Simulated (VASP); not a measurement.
# Pt3W (I4/mmm) in VASP: single point with LDA

Aim: the single point of Pt3W with LDA.

All numbers are computed with VASP 6.6.1; they aren't measurements. Logs are shortened: lines on timing, memory, paths and dates and some standing lists are left out, and cuts for length are marked.

**1. The cell of the first run**

Symmetry: I4/mmm, No. 139, tetragonal system. Conventional cell: a = 3.896 Å, b = 3.896 Å, c = 8.037 Å, α = 90.00°, β = 90.00°, γ = 90.00°. Within 3.6 Å of Pt (site symmetry 4/mmm) lie 4 W at 2.75 Å and 8 Pt at 2.80 Å. Pt (site symmetry -4m2) has 8 Pt at 2.75 to 2.80 Å and 4 W at 2.80 Å within 3.6 Å. W (site symmetry 4/mmm) has 12 Pt at 2.75 to 2.80 Å within 3.6 Å.

**2. Single point, LDA**

INCAR

```
SYSTEM = Pt3W
  PREC = Accurate
  ENCUT = 520
  EDIFF = 1E-7
  ISMEAR = -1
  SIGMA = 0.05
  LREAL = .False.
  LASPH = .True.
  NELM = 80
  ALGO = Fast
  ISIF = 2
  LWAVE = .False.
  LCHARG = .False.
  GGA = CA
  NBANDS = 30
```

KPOINTS

```
regular mesh
0
Gamma
  10 10 10
  0 0 0
```

POSCAR

```
Pt3W
1.0
   -1.9479036700      1.9479036700      4.0183409700
    1.9479036700     -1.9479036700      4.0183409700
    1.9479036700      1.9479036700     -4.0183409700
Pt W
3 1
Direct
    0.5000000000      0.5000000000      0.0000000000
    0.2500000000      0.7500000000      0.5000000000
    0.7500000000      0.2500000000      0.5000000000
    0.0000000000      0.0000000000      0.0000000000
```

Potentials or basis: VASP PAW LDA potentials, release 64 (Pt, W_sv).

The run is started by

```bash
cat potpaw_LDA.64/Pt/POTCAR potpaw_LDA.64/W_sv/POTCAR > POTCAR
mpirun -np 1 vasp_std > vasp.out
```

OUTCAR:

```text
SYSTEM = Pt3W
   PREC = Accurate
   ENCUT = 520
   EDIFF = 1E-7
   ISMEAR = -1
   LREAL = .False.
   LASPH = .True.
   NELM = 80
   ISIF = 2
   GGA = CA

 ion  position               nearest neighbor table
   1  0.500  0.500  0.000-   4 2.75   4 2.75   4 2.75   4 2.75   3 2.80   2 2.80   3 2.80   3 2.80
                             2 2.80   2 2.80   3 2.80   2 2.80
   2  0.250  0.750  0.500-   3 2.75   3 2.75   3 2.75   3 2.75   4 2.80   1 2.80   4 2.80   1 2.80
                             4 2.80   4 2.80   1 2.80   1 2.80
   3  0.750  0.250  0.500-   2 2.75   2 2.75   2 2.75   2 2.75   4 2.80   1 2.80   4 2.80   4 2.80
                             1 2.80   1 2.80   4 2.80   1 2.80
   4  0.000  0.000  0.000-   1 2.75   1 2.75   1 2.75   1 2.75   3 2.80   2 2.80   3 2.80   2 2.80
                             3 2.80   3 2.80   2 2.80   2 2.80

  LATTYP: Found a body centered tetragonal cell.
 ALAT       =     3.8958073400
 C/A-ratio  =     2.0629053848

  Lattice vectors:

 A1 = (  -1.9479036700,   1.9479036700,   4.0183409700)
 A2 = (   1.9479036700,  -1.9479036700,   4.0183409700)
 A3 = (   1.9479036700,   1.9479036700,  -4.0183409700)

Analysis of symmetry for initial positions (statically):
=====================================================================
 Subroutine PRICEL returns:
 Original cell was already a primitive cell.

 Routine SETGRP: Setting up the symmetry group for a
 body centered tetragonal supercell.

 Subroutine GETGRP returns: Found 16 space group operations
 (whereof 16 operations were pure point group operations)
 out of a pool of 16 trial point group operations.

The static configuration has the point symmetry D_4h.

Analysis of symmetry for dynamics (positions and initial velocities):
=====================================================================
 Subroutine PRICEL returns:
 Original cell was already a primitive cell.

 Routine SETGRP: Setting up the symmetry group for a
 body centered tetragonal supercell.

 Subroutine GETGRP returns: Found 16 space group operations
 (whereof 16 operations were pure point group operations)
 out of a pool of 16 trial point group operations.

The dynamic configuration has the point symmetry D_4h.

 Subroutine INISYM returns: Found 16 space group operations
 (whereof 16 operations are pure point group operations),
 and found     1 'primitive' translations

----------------------------------------------------------------------------------------

                                     Primitive cell

  volume of cell :      60.9876

  direct lattice vectors                    reciprocal lattice vectors
    -1.947903670  1.947903670  4.018340970     0.000000000  0.256686205  0.124429461
     1.947903670 -1.947903670  4.018340970     0.256686205  0.000000000  0.124429461
     1.947903670  1.947903670 -4.018340970     0.256686205  0.256686205  0.000000000

  length of vectors
     4.871932016  4.871932016  4.871932016     0.285255146  0.285255146  0.363009112

  position of ions in fractional coordinates (direct lattice)
     0.500000000  0.500000000  0.000000000
     0.250000000  0.750000000  0.500000000
     0.750000000  0.250000000  0.500000000
     0.000000000  0.000000000  0.000000000

  ion indices of the primitive-cell ions
   primitive index   ion index
                 1           1
                 2           2
                 3           3
                 4           4

----------------------------------------------------------------------------------------

 KPOINTS: regular mesh

Automatic generation of k-mesh.
 Grid dimensions read from file:
 generate k-points for:   10   10   10

 Generating k-lattice:

  Cartesian coordinates                     Fractional coordinates (reciprocal lattice)
     0.000000000  0.025668620  0.012442946     0.100000000  0.000000000 -0.000000000
     0.025668620  0.000000000  0.012442946     0.000000000  0.100000000 -0.000000000
     0.025668620  0.025668620  0.000000000     0.000000000  0.000000000  0.100000000

  Length of vectors
     0.028525515  0.028525515  0.036300911

  Shift w.r.t. Gamma in fractional coordinates (k-lattice)
     0.000000000  0.000000000  0.000000000

 Subroutine IBZKPT returns following result:
 ===========================================

 Found    102 irreducible k-points:

 Following reciprocal coordinates:
            Coordinates               Weight
  0.000000  0.000000  0.000000      1.000000
  0.100000  0.000000 -0.000000      8.000000
  0.200000  0.000000 -0.000000      8.000000
  0.300000  0.000000 -0.000000      8.000000
  0.400000  0.000000 -0.000000      8.000000
  0.500000  0.000000 -0.000000      4.000000
[... 16 lines left out ...]
  0.300000  0.300000 -0.000000      8.000000
  0.400000  0.300000 -0.000000     16.000000
 [... further k-points ...]
   k-points           NKPTS =    102   k-points in BZ     NKDIM =    102   number of bands    NBANDS=     30
   number of dos      NEDOS =    301   number of ions     NIONS =      4
   total plane-waves  NPLWV =  46656
   dimension x,y,z NGX =    36 NGY =   36 NGZ =   36
   dimension x,y,z NGXF=    72 NGYF=   72 NGZF=   72
   ions per type =               3   1
   NGX,Y,Z   is equivalent  to a cutoff of  12.28, 12.28, 12.28 a.u.
   NGXF,Y,Z  is equivalent  to a cutoff of  24.57, 24.57, 24.57 a.u.
 SYSTEM =  Pt3W
   PREC   = accura    normal or accurate (medium, high low for compatibility)
   ISTART =      0    job   : 0-new  1-cont  2-samecut
   ICHARG =      2    charge: 1-file 2-atom 10-const
   ISPIN  =      1    spin polarized calculation?
   LNONCOLLINEAR =      F non collinear calculations
   LSORBIT =      F    spin-orbit coupling
   LASPH  =      T    aspherical Exc in radial PAW
   ENCUT  =  520.0 eV  38.22 Ry    6.18 a.u.   9.06  9.06  9.06*2*pi/ulx,y,z
   NELM   =     80;   NELMIN=  2; NELMDL= -5     # of ELM steps
   EDIFF  = 0.1E-06   stopping-criterion for ELM
   LREAL  =      F    real-space projection
   EDIFFG = 0.1E-05   stopping-criterion for IOM
   NSW    =      0    number of steps for IOM
   IBRION =     -1    ionic relax: 0-MD 1-quasi-New 2-CG
   NFREE  =      0    steps in history (QN), initial steepest desc. (CG)
   ISIF   =      2    stress and relaxation
   ISYM   =      2    0-nonsym 1-usesym 2-fastsym
   POTIM  = 0.5000    time-step for ionic-motion
   TEBEG  =    0.0;   TEEND  =   0.0 temperature during run
   PSTRESS=    0.0 pullay stress
   NELECT =      44.0000    total number of electrons
   NUPDOWN=      -1.0000    fix difference up-down
   EMIN   =  10.00;   EMAX   =-10.00  energy-range for DOS
   EFERMI =   0.00;   METHOD = LEGACY
   ISMEAR =    -1;   SIGMA  =   0.05  broadening in eV -4-tet -1-fermi 0-gaus
   EFERMI_NEDOS =   21; number of points for ismear=-14 and -15
   IALGO  =     68    algorithm
   IMIX   =      4    mixing-type and parameters
     AMIX     =   0.40;   BMIX     =  1.00
     AMIX_MAG =   1.60;   BMIX_MAG =  1.00
  volume/ion in A,a.u.               =      15.25       102.89
  Fermi-wavevector in a.u.,A,eV,Ry     =   1.468290  2.774666 29.332464  2.155875
  Thomas-Fermi vector in A             =   2.583805
   LORBIT       =      0    0 simple, 1 ext, 2 COOP (PROOUT), +10 PAW based schemes
   GGA     = CA    functional components
   LHFCALC =     F    Hartree Fock is set to
   AEXX    =    0.0000 exact exchange contribution
   IVDW    =     0    specifies the selected vdW correction
   LEPSILON=     F    determine dielectric tensor
   LRPA    =     F    only Hartree local field effects (RPA)
 non-spin polarized calculation
 RMM-DIIS sequential band-by-band and
  energy-cutoff  :      520.00
  volume of cell :       60.99
 maximum number of plane-waves:      1667
   NGX = 19   NGY = 19   NGZ = 19

 number of electron      43.9999999 magnetization

 Free energy of the ion-electron system (eV)
  ---------------------------------------------------
  ext. energy  EPLUGINS =         0.00000000
  ---------------------------------------------------
  free energy    TOTEN  =       -37.70083908 eV

  energy without entropy =      -37.67825578  energy(sigma->0) =      -37.68954743

 E-fermi :  11.6584     XC(G=0): -13.7402

 val. band max:       11.6563513732   @ k =  -0.4000   0.2000   0.1000
 cond. band min:      11.6794243403   @ k =   0.1000   0.0000  -0.0000
 fundamental gap:      0.0230729670
 Fermi energy:        11.6583773014

 k-point     1 :       0.0000    0.0000    0.0000
  band No.  band energies     occupation
      1     -62.8734      2.00000
      2     -27.3436      2.00000
      3     -27.2256      2.00000
      4     -27.2256      2.00000
      5       1.1248      2.00000
      6       4.2355      2.00000
[... 22 lines left out ...]
     29      19.8226      0.00000
     30      20.2868      0.00000

 k-point     2 :       0.1000    0.0000   -0.0000
  band No.  band energies     occupation
      1     -62.8734      2.00000
      2     -27.3438      2.00000
      3     -27.2280      2.00000
      4     -27.2259      2.00000
      5       1.3001      2.00000
      6       4.3574      2.00000
[... 22 lines left out ...]
     29      19.9026      0.00000
     30      20.3660      0.00000

 k-point     3 :       0.2000    0.0000   -0.0000
  band No.  band energies     occupation
      1     -62.8732      2.00000
      2     -27.3444      2.00000
      3     -27.2344      2.00000
      4     -27.2270      2.00000
      5       1.8084      2.00000
      6       4.7092      2.00000
[... 22 lines left out ...]
     29      20.2820      0.00000
     30      20.2970      0.00000

 k-point     4 :       0.3000    0.0000   -0.0000
  band No.  band energies     occupation
      1     -62.8730      2.00000
      2     -27.3451      2.00000
      3     -27.2422      2.00000
      4     -27.2283      2.00000
      5       2.5941      2.00000
      6       5.2383      2.00000
[... 22 lines left out ...]
     29      20.4078      0.00000
     30      20.8376      0.00000

 k-point     5 :       0.4000    0.0000   -0.0000
  band No.  band energies     occupation
      1     -62.8728      2.00000
      2     -27.3457      2.00000
      3     -27.2485      2.00000
      4     -27.2293      2.00000
      5       3.5562      2.00000
      6       5.3445      2.00000
[... 22 lines left out ...]
     29      20.7227      0.00000
     30      21.4269      0.00000
[... 526 lines left out ...]
     29      18.0799      0.00000
     30      18.5132      0.00000

 k-point    22 :      -0.2000    0.2000    0.0000
  band No.  band energies     occupation
      1     -62.8731      2.00000
      2     -27.3438      2.00000
      3     -27.2385      2.00000
      4     -27.2303      2.00000
      5       2.1986      2.00000
      6       4.8586      2.00000
[... 22 lines left out ...]
     29      17.9118      0.00000
     30      17.9228      0.00000

 k-point    23 :       0.3000    0.3000   -0.0000
  band No.  band energies     occupation
      1     -62.8728      2.00000
      2     -27.3457      2.00000
      3     -27.2415      2.00000
      4     -27.2365      2.00000
      5       3.6885      2.00000
      6       5.0099      2.00000
[... 22 lines left out ...]
     29      18.7890      0.00000
     30      19.6495      0.00000

 k-point    24 :       0.4000    0.3000   -0.0000
  band No.  band energies     occupation
      1     -62.8727      2.00000
      2     -27.3452      2.00000
      3     -27.2433      2.00000
      4     -27.2379      2.00000
      5       4.0140      2.00000
      6       4.7722      2.00000
[... 22 lines left out ...]
     29      18.5748      0.00000
     30      19.6258      0.00000

 [... further k-points ...]
[... 5 lines left out ...]
  --------------------------------------------------------------------------------------
  -------------------------------------------------------------------------------------
  Total       -3.6214005     -3.6214005     -3.6088761      0.0000000     -0.0000000      0.0000000
  in kB      -95.1361153    -95.1361153    -94.8070912      0.0000000     -0.0000000      0.0000000
  external PRESSURE =     -95.0264406 kB  Pullay stress =       0.0000000 kB

 VOLUME and BASIS-vectors are now :
 -----------------------------------------------------------------------------
  energy-cutoff  :      520.00
  volume of cell :       60.99
      direct lattice vectors                 reciprocal lattice vectors
    -1.947903670  1.947903670  4.018340970     0.000000000  0.256686205  0.124429461
     1.947903670 -1.947903670  4.018340970     0.256686205  0.000000000  0.124429461
     1.947903670  1.947903670 -4.018340970     0.256686205  0.256686205  0.000000000

 POSITION                                       TOTAL-FORCE (eV/Angst)
 -----------------------------------------------------------------------------------
      0.00000      0.00000      4.01834         0.000000      0.000000     -0.000000
      1.94790      0.00000      2.00917         0.000000      0.000000      0.000000
      0.00000      1.94790      2.00917        -0.000000     -0.000000      0.000000
      0.00000      0.00000      0.00000         0.000000      0.000000     -0.000000
 -----------------------------------------------------------------------------------
    total drift:                               -0.000000      0.000000      0.000000

  FREE ENERGIE OF THE ION-ELECTRON SYSTEM (eV)
  ---------------------------------------------------
  free  energy   TOTEN  =       -37.7008390818 eV

  energy  without entropy=      -37.6782557812  energy(sigma->0) =      -37.68954743
```

Wall time 6.5 min (1 thread of Intel Xeon 8259CL, shared host); peak memory 0.3 GiB.

What came out:

```
Free energy            : -37.7008 eV
Pressure               : -9.5 GPa
Band gap on the k mesh : zero (bands 22 and 23 overlap by 2.07 eV)
```

Caveat: the cell stands under tension; spin-orbit coupling is left out, which moves the levels of the heavy elements.
